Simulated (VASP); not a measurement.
Here is a VASP 6.6.1 calculation.

INCAR

```
PREC     = Accurate       # precision mode
ENCUT    = 520            # plane-wave cutoff, eV
EDIFF    = 1E-6           # SCF threshold, eV
ISMEAR   = -1             # smearing method
SIGMA    = 0.05           # smearing width, eV
LREAL    = Auto         
LASPH    = T              # aspherical terms in the spheres
NELM     = 100            # most SCF steps
ALGO     = Fast           # electronic algorithm
ISIF     = 2              # what is computed and relaxed
LWAVE    = F              # write WAVECAR
LCHARG   = F              # write CHGCAR
GGA      = PE             # functional
NBANDS   = 107            # bands
```

KPOINTS

```
regular mesh
0
Gamma
  2 2 3
```

POSCAR

```
Y4Si7Ru8
1.0
    0.0000000000      8.2515520000      0.0000000000
    8.2515520000      0.0000000000      0.0000000000
    2.0628880000      2.0628880000     -4.7342130000
Y Ru Si
4 8 7
Direct
   -0.0051649388      0.0055787371     -0.0055084129
   -0.0073520108      0.4929973780      0.0002251694
    0.5068012776      0.0071625430     -0.0022168415
    0.5052141402      0.4951849966     -0.0054771511
    0.3658582427      0.1078962254      0.5272092743
    0.1314750220      0.3909188212      0.4796387488
    0.3529066621      0.6418443068      0.5063044269
    0.1414723180      0.8532093343      0.5062387349
    0.8749429307      0.1253996933      0.4946875014
    0.6250409911      0.3752969429      0.4946830656
    0.8905629010      0.6318450259      0.4796440295
    0.6075480162      0.8662142646      0.5272297634
    0.1863266569      0.1784230529      0.2671652078
    0.3141662152      0.3192001773      0.7333326574
    0.2812239712      0.7815856001     -0.1192983924
    0.6776518669      0.1780021041      0.2644139586
    0.8199427219      0.3203054416      0.7282857784
    0.6780850931      0.6866877172      0.2671645741
    0.8188289781      0.8145250605      0.7333738469
```

Potentials or basis: VASP PAW PBE potentials, release 64 (Y_sv, Ru_pv, Si).

The run is started by

```bash
$ cat potpaw_PBE.64/Y_sv/POTCAR potpaw_PBE.64/Ru_pv/POTCAR potpaw_PBE.64/Si/POTCAR > POTCAR
$ mpirun -np 1 vasp_std > vasp.out
```

(1) What does it give for the pressure?

(2) Predict the band gap on the k mesh.

## Answers

(1) -1.2 GPa.

(2) none (metal or under the smearing width).

Caveat: the k mesh is coarse (spacing up to 0.44 Å⁻¹), so the values aren't converged.

Time and hardware: the PBE single point behind this (19 atoms in its input) needed 11 min of wall time on one MPI rank of AMD EPYC 9R45 (Zen 5). The host was shared with other jobs, which can slow a run.
